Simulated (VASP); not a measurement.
# NbTe2 (P-3m1) in VASP: a series of runs

NbTe2 is run at these levels: BLYP+D3(BJ), PBEsol, PBEsol+D3(BJ); tasks: single point, relaxation of cell and atoms.

Everything below comes from runs of VASP 6.6.1. Logs are shortened: lines on timing, memory, paths and dates and some standing lists are left out, and cuts for length are marked.

**1. The cell of the first run**

The structure is trigonal, space group P-3m1 (No. 164). The conventional cell has a = 3.680 Å, b = 3.680 Å, c = 6.513 Å, α = 90.00°, β = 90.00°, γ = 120.00°. Nb (site symmetry -3m) has 6 Te at 2.80 Å and 6 Nb at 3.68 Å within 3.7 Å. Te (site symmetry 3m) has 3 Nb at 2.80 Å and 9 Te at 3.57 to 3.68 Å within 3.7 Å.

**2. Single point, BLYP+D3(BJ)**

File INCAR:

```
SYSTEM = NbTe2
PREC = Accurate ; ENCUT = 520
EDIFF = 1E-7 ; ISMEAR = -1
SIGMA = 0.1 ; LREAL = .FALSE.
LASPH = .TRUE. ; NELM = 100
ALGO = Normal ; ISIF = 2
LWAVE = .FALSE. ; LCHARG = .FALSE.
GGA = B5 ; ALDAX = 1.0
AGGAX = 1.0 ; AGGAC = 1.0
ALDAC = 0.0 ; IVDW = 12
VDW_S6 = 1.0 ; VDW_S8 = 2.6996
VDW_A1 = 0.4298 ; VDW_A2 = 4.2359
NBANDS = 20
```

File KPOINTS:

```
Automatic mesh
0
G
  10 10 4
  0 0 0
```

File POSCAR:

```
NbTe2
1.0
    3.6799620563      0.0000000000      0.0000000000
   -1.8399810282      3.1869406258      0.0000000000
    0.0000000000      0.0000000000      6.5133324914
Nb Te
1 2
Direct
    0.0000000000      0.0000000000      0.0000000000
    0.6666666667      0.3333333333      0.7203086272
    0.3333333333      0.6666666667      0.2796913728
```

Potentials or basis: VASP PAW PBE potentials, release 64 (Nb_sv, Te).

On the command line:

```sh
> cat potpaw_PBE.64/Nb_sv/POTCAR potpaw_PBE.64/Te/POTCAR > POTCAR
> mpirun -np 1 vasp_std > vasp.out
```

OUTCAR:

```text
SYSTEM = NbTe2
   PREC = Accurate
   ENCUT = 520
   EDIFF = 1E-7
   ISMEAR = -1
   LREAL = .FALSE.
   LASPH = .TRUE.
   NELM = 100
   ISIF = 2
   GGA = B5
   IVDW = 12
 IVDW          = 12

 ion  position               nearest neighbor table
   1  0.000  0.000  0.000-   2 2.80   3 2.80   2 2.80   3 2.80   2 2.80   3 2.80
   2  0.667  0.333  0.720-   1 2.80   1 2.80   1 2.80   3 3.57   3 3.57   3 3.57
   3  0.333  0.667  0.280-   1 2.80   1 2.80   1 2.80   2 3.57   2 3.57   2 3.57

  LATTYP: Found a hexagonal cell.
 ALAT       =     3.6799620563
 C/A-ratio  =     1.7699455570

  Lattice vectors:

 A1 = (   3.6799620563,   0.0000000000,   0.0000000000)
 A2 = (  -1.8399810282,   3.1869406258,   0.0000000000)
 A3 = (   0.0000000000,   0.0000000000,   6.5133324914)

Analysis of symmetry for initial positions (statically):
=====================================================================
 Subroutine PRICEL returns:
 Original cell was already a primitive cell.

 Routine SETGRP: Setting up the symmetry group for a
 hexagonal supercell.

 Subroutine GETGRP returns: Found 12 space group operations
 (whereof 12 operations were pure point group operations)
 out of a pool of 24 trial point group operations.

The static configuration has the point symmetry D_3d.

Analysis of symmetry for dynamics (positions and initial velocities):
=====================================================================
 Subroutine PRICEL returns:
 Original cell was already a primitive cell.

 Routine SETGRP: Setting up the symmetry group for a
 hexagonal supercell.

 Subroutine GETGRP returns: Found 12 space group operations
 (whereof 12 operations were pure point group operations)
 out of a pool of 24 trial point group operations.

The dynamic configuration has the point symmetry D_3d.

 Subroutine INISYM returns: Found 12 space group operations
 (whereof 12 operations are pure point group operations),
 and found     1 'primitive' translations

----------------------------------------------------------------------------------------

                                     Primitive cell

  volume of cell :      76.3872

  direct lattice vectors                    reciprocal lattice vectors
     3.679962056  0.000000000  0.000000000     0.271741932  0.156890278  0.000000000
    -1.839981028  3.186940626  0.000000000     0.000000000  0.313780556  0.000000000
     0.000000000  0.000000000  6.513332491     0.000000000  0.000000000  0.153531238

  length of vectors
     3.679962056  3.679962056  6.513332491     0.313780556  0.313780556  0.153531238

  position of ions in fractional coordinates (direct lattice)
     0.000000000  0.000000000  0.000000000
     0.666666667  0.333333333  0.720308627
     0.333333333  0.666666667  0.279691373

  ion indices of the primitive-cell ions
   primitive index   ion index
                 1           1
                 2           2
                 3           3

----------------------------------------------------------------------------------------

 KPOINTS: Automatic mesh

Automatic generation of k-mesh.
 Grid dimensions read from file:
 generate k-points for:   10   10    4

 Generating k-lattice:

  Cartesian coordinates                     Fractional coordinates (reciprocal lattice)
     0.027174193  0.015689028  0.000000000     0.100000000 -0.000000000  0.000000000
     0.000000000  0.031378056  0.000000000     0.000000000  0.100000000  0.000000000
     0.000000000  0.000000000  0.038382809     0.000000000  0.000000000  0.250000000

  Length of vectors
     0.031378056  0.031378056  0.038382809

  Shift w.r.t. Gamma in fractional coordinates (k-lattice)
     0.000000000  0.000000000  0.000000000

 Subroutine IBZKPT returns following result:
 ===========================================

 Found     50 irreducible k-points:

 Following reciprocal coordinates:
            Coordinates               Weight
  0.000000  0.000000  0.000000      1.000000
  0.100000 -0.000000  0.000000      6.000000
  0.200000 -0.000000  0.000000      6.000000
  0.300000  0.000000  0.000000      6.000000
  0.400000 -0.000000  0.000000      6.000000
  0.500000 -0.000000  0.000000      3.000000
[... 16 lines left out ...]
  0.000000  0.400000  0.250000      6.000000
  0.500000 -0.000000  0.250000      6.000000
 [... further k-points ...]
   k-points           NKPTS =     50   k-points in BZ     NKDIM =     50   number of bands    NBANDS=     20
   number of dos      NEDOS =    301   number of ions     NIONS =      3
   total plane-waves  NPLWV =  37632
   dimension x,y,z NGX =    28 NGY =   28 NGZ =   48
   dimension x,y,z NGXF=    56 NGYF=   56 NGZF=   96
   ions per type =               1   2
   NGX,Y,Z   is equivalent  to a cutoff of  12.65, 12.65, 12.25 a.u.
   NGXF,Y,Z  is equivalent  to a cutoff of  25.30, 25.30, 24.50 a.u.
 SYSTEM =  NbTe2
   PREC   = accura    normal or accurate (medium, high low for compatibility)
   ISTART =      0    job   : 0-new  1-cont  2-samecut
   ICHARG =      2    charge: 1-file 2-atom 10-const
   ISPIN  =      1    spin polarized calculation?
   LNONCOLLINEAR =      F non collinear calculations
   LSORBIT =      F    spin-orbit coupling
   LASPH  =      T    aspherical Exc in radial PAW
   ENCUT  =  520.0 eV  38.22 Ry    6.18 a.u.   6.84  6.84 12.11*2*pi/ulx,y,z
   NELM   =    100;   NELMIN=  2; NELMDL= -5     # of ELM steps
   EDIFF  = 0.1E-06   stopping-criterion for ELM
   LREAL  =      F    real-space projection
   EDIFFG = 0.1E-05   stopping-criterion for IOM
   NSW    =      0    number of steps for IOM
   IBRION =     -1    ionic relax: 0-MD 1-quasi-New 2-CG
   NFREE  =      0    steps in history (QN), initial steepest desc. (CG)
   ISIF   =      2    stress and relaxation
   ISYM   =      2    0-nonsym 1-usesym 2-fastsym
   POTIM  = 0.5000    time-step for ionic-motion
   TEBEG  =    0.0;   TEEND  =   0.0 temperature during run
   PSTRESS=    0.0 pullay stress
   NELECT =      25.0000    total number of electrons
   NUPDOWN=      -1.0000    fix difference up-down
   EMIN   =  10.00;   EMAX   =-10.00  energy-range for DOS
   EFERMI =   0.00;   METHOD = LEGACY
   ISMEAR =    -1;   SIGMA  =   0.10  broadening in eV -4-tet -1-fermi 0-gaus
   EFERMI_NEDOS =   21; number of points for ismear=-14 and -15
   IALGO  =     38    algorithm
   IMIX   =      4    mixing-type and parameters
     AMIX     =   0.40;   BMIX     =  1.00
     AMIX_MAG =   1.60;   BMIX_MAG =  1.00
  volume/ion in A,a.u.               =      25.46       171.83
  Fermi-wavevector in a.u.,A,eV,Ry     =   1.128188  2.131965 17.317593  1.272807
  Thomas-Fermi vector in A             =   2.264877
   LORBIT       =      0    0 simple, 1 ext, 2 COOP (PROOUT), +10 PAW based schemes
   GGA     = B5    functional components
   LHFCALC =     F    Hartree Fock is set to
   AEXX    =    0.0000 exact exchange contribution
   IVDW    =    12    specifies the selected vdW correction
   LEPSILON=     F    determine dielectric tensor
   LRPA    =     F    only Hartree local field effects (RPA)
 non-spin polarized calculation
  energy-cutoff  :      520.00
  volume of cell :       76.39
 maximum number of plane-waves:      2071
   NGX = 13   NGY = 13   NGZ = 25

 number of electron      24.9999997 magnetization

 Free energy of the ion-electron system (eV)
  ---------------------------------------------------
  ext. energy  EPLUGINS =         0.00000000
  ---------------------------------------------------
  free energy    TOTEN  =       -14.88502251 eV

  energy without entropy =      -14.81514046  energy(sigma->0) =      -14.85008149

 E-fermi :   9.0788     XC(G=0):  -9.7974

 val. band max:        9.0711666463   @ k =   0.4000   0.1000   0.0000
 cond. band min:       9.1107064518   @ k =   0.4000   0.1000   0.2500
 fundamental gap:      0.0395398055
 Fermi energy:         9.0788140689

 k-point     1 :       0.0000    0.0000    0.0000
  band No.  band energies     occupation
      1     -46.2084      2.00000
      2     -22.3729      2.00000
      3     -22.3729      2.00000
      4     -22.3562      2.00000
      5      -3.9771      2.00000
      6      -2.2638      2.00000
[... 12 lines left out ...]
     19      15.1598      0.00000
     20      17.0109      0.00000

 k-point     2 :       0.1000   -0.0000    0.0000
  band No.  band energies     occupation
      1     -46.2074      2.00000
      2     -22.3857      2.00000
      3     -22.3758      2.00000
      4     -22.3532      2.00000
      5      -3.8522      2.00000
      6      -2.2162      2.00000
[... 12 lines left out ...]
     19      15.7241      0.00000
     20      16.7089      0.00000

 k-point     3 :       0.2000   -0.0000    0.0000
  band No.  band energies     occupation
      1     -46.2051      2.00000
      2     -22.4190      2.00000
      3     -22.3835      2.00000
      4     -22.3454      2.00000
      5      -3.4938      2.00000
      6      -2.0878      2.00000
[... 12 lines left out ...]
     19      16.1098      0.00000
     20      17.1538      0.00000

 k-point     4 :       0.3000    0.0000    0.0000
  band No.  band energies     occupation
      1     -46.2021      2.00000
      2     -22.4597      2.00000
      3     -22.3929      2.00000
      4     -22.3356      2.00000
      5      -2.9591      2.00000
      6      -1.9268      2.00000
[... 12 lines left out ...]
     19      15.1391      0.00000
     20      16.1313      0.00000

 k-point     5 :       0.4000   -0.0000    0.0000
  band No.  band energies     occupation
      1     -46.1997      2.00000
      2     -22.4925      2.00000
      3     -22.4005      2.00000
      4     -22.3277      2.00000
      5      -2.3740      2.00000
      6      -1.8309      2.00000
[... 12 lines left out ...]
     19      15.0820      0.00000
     20      15.5885      0.00000
[... 353 lines left out ...]
      6      -1.9864      2.00000
[... 12 lines left out ...]
     19      14.3213      0.00000
     20      17.6935      0.00000

 k-point    22 :       0.4000   -0.0000    0.2500
  band No.  band energies     occupation
      1     -46.1997      2.00000
      2     -22.4924      2.00000
      3     -22.4005      2.00000
      4     -22.3277      2.00000
      5      -2.2353      2.00000
      6      -1.9961      2.00000
[... 12 lines left out ...]
     19      14.7638      0.00000
     20      15.4413      0.00000

 k-point    23 :       0.0000    0.4000    0.2500
  band No.  band energies     occupation
      1     -46.1997      2.00000
      2     -22.4924      2.00000
      3     -22.4005      2.00000
      4     -22.3277      2.00000
      5      -2.4605      2.00000
      6      -1.6888      2.00000
[... 12 lines left out ...]
     19      14.0158      0.00000
     20      16.6652      0.00000

 k-point    24 :       0.5000   -0.0000    0.2500
  band No.  band energies     occupation
      1     -46.1988      2.00000
      2     -22.5049      2.00000
      3     -22.4034      2.00000
      4     -22.3247      2.00000
      5      -2.1675      2.00000
      6      -1.6977      2.00000
[... 12 lines left out ...]
     19      14.4710      0.00000
     20      15.7379      0.00000

 [... further k-points ...]

------------------------ aborting loop because EDIFF is reached ----------------------------------------

 Edisp (eV)   -3.93565

 E8    (eV) :    -2.9857

  FORCE on cell =-STRESS in cart. coord.  units (eV):
  Direction    XX          YY          ZZ          XY          YZ          ZX
  --------------------------------------------------------------------------------------
  -------------------------------------------------------------------------------------
  Total       0.07058     0.07058     0.09491    -0.00000    -0.00000     0.00000
  in kB       1.48029     1.48029     1.99073    -0.00000    -0.00000     0.00000
  external pressure =        1.65 kB  Pullay stress =        0.00 kB

 VOLUME and BASIS-vectors are now :
 -----------------------------------------------------------------------------
  energy-cutoff  :      520.00
  volume of cell :       76.39
      direct lattice vectors                 reciprocal lattice vectors
     3.679962056  0.000000000  0.000000000     0.271741932  0.156890278  0.000000000
    -1.839981028  3.186940626  0.000000000     0.000000000  0.313780556  0.000000000
     0.000000000  0.000000000  6.513332491     0.000000000  0.000000000  0.153531238

 POSITION                                       TOTAL-FORCE (eV/Angst)
 -----------------------------------------------------------------------------------
      0.00000      0.00000      0.00000        -0.000000      0.000000      0.000000
      1.83998      1.06231      4.69161         0.000000      0.000000     -0.033192
     -0.00000      2.12463      1.82172        -0.000000     -0.000000      0.033192
 -----------------------------------------------------------------------------------
    total drift:                               -0.000000     -0.000000     -0.000000

  FREE ENERGIE OF THE ION-ELECTRON SYSTEM (eV)
  ---------------------------------------------------
  free  energy   TOTEN  =       -18.8206710674 eV

  energy  without entropy=      -18.7507890160  energy(sigma->0) =      -18.78573004
```

Run time: 81 s. Hardware: 1 thread of Intel Xeon Platinum 8488C (Sapphire Rapids), shared host; peak memory 0.24 GiB.

Results:

```
Free energy                : -18.8207 eV
Pressure                   : 0.2 GPa
Largest force              : 0.033 eV/Å
Band gap on the k mesh     : zero (an odd number of electrons rules out a gap without spin polarisation)
Dispersion energy per atom : -1.312 eV
```

Forces on the atoms (eV/Å):
```
Nb   0.000  0.000  0.000
Te   0.000  0.000 -0.033
Te   0.000  0.000  0.033
```

Caveat: the PAW data sets were made with another functional, which shifts forces and pressure a little; spin-orbit coupling is left out, which moves the levels of the heavy elements.

(Part 1 of 2 ends here.)
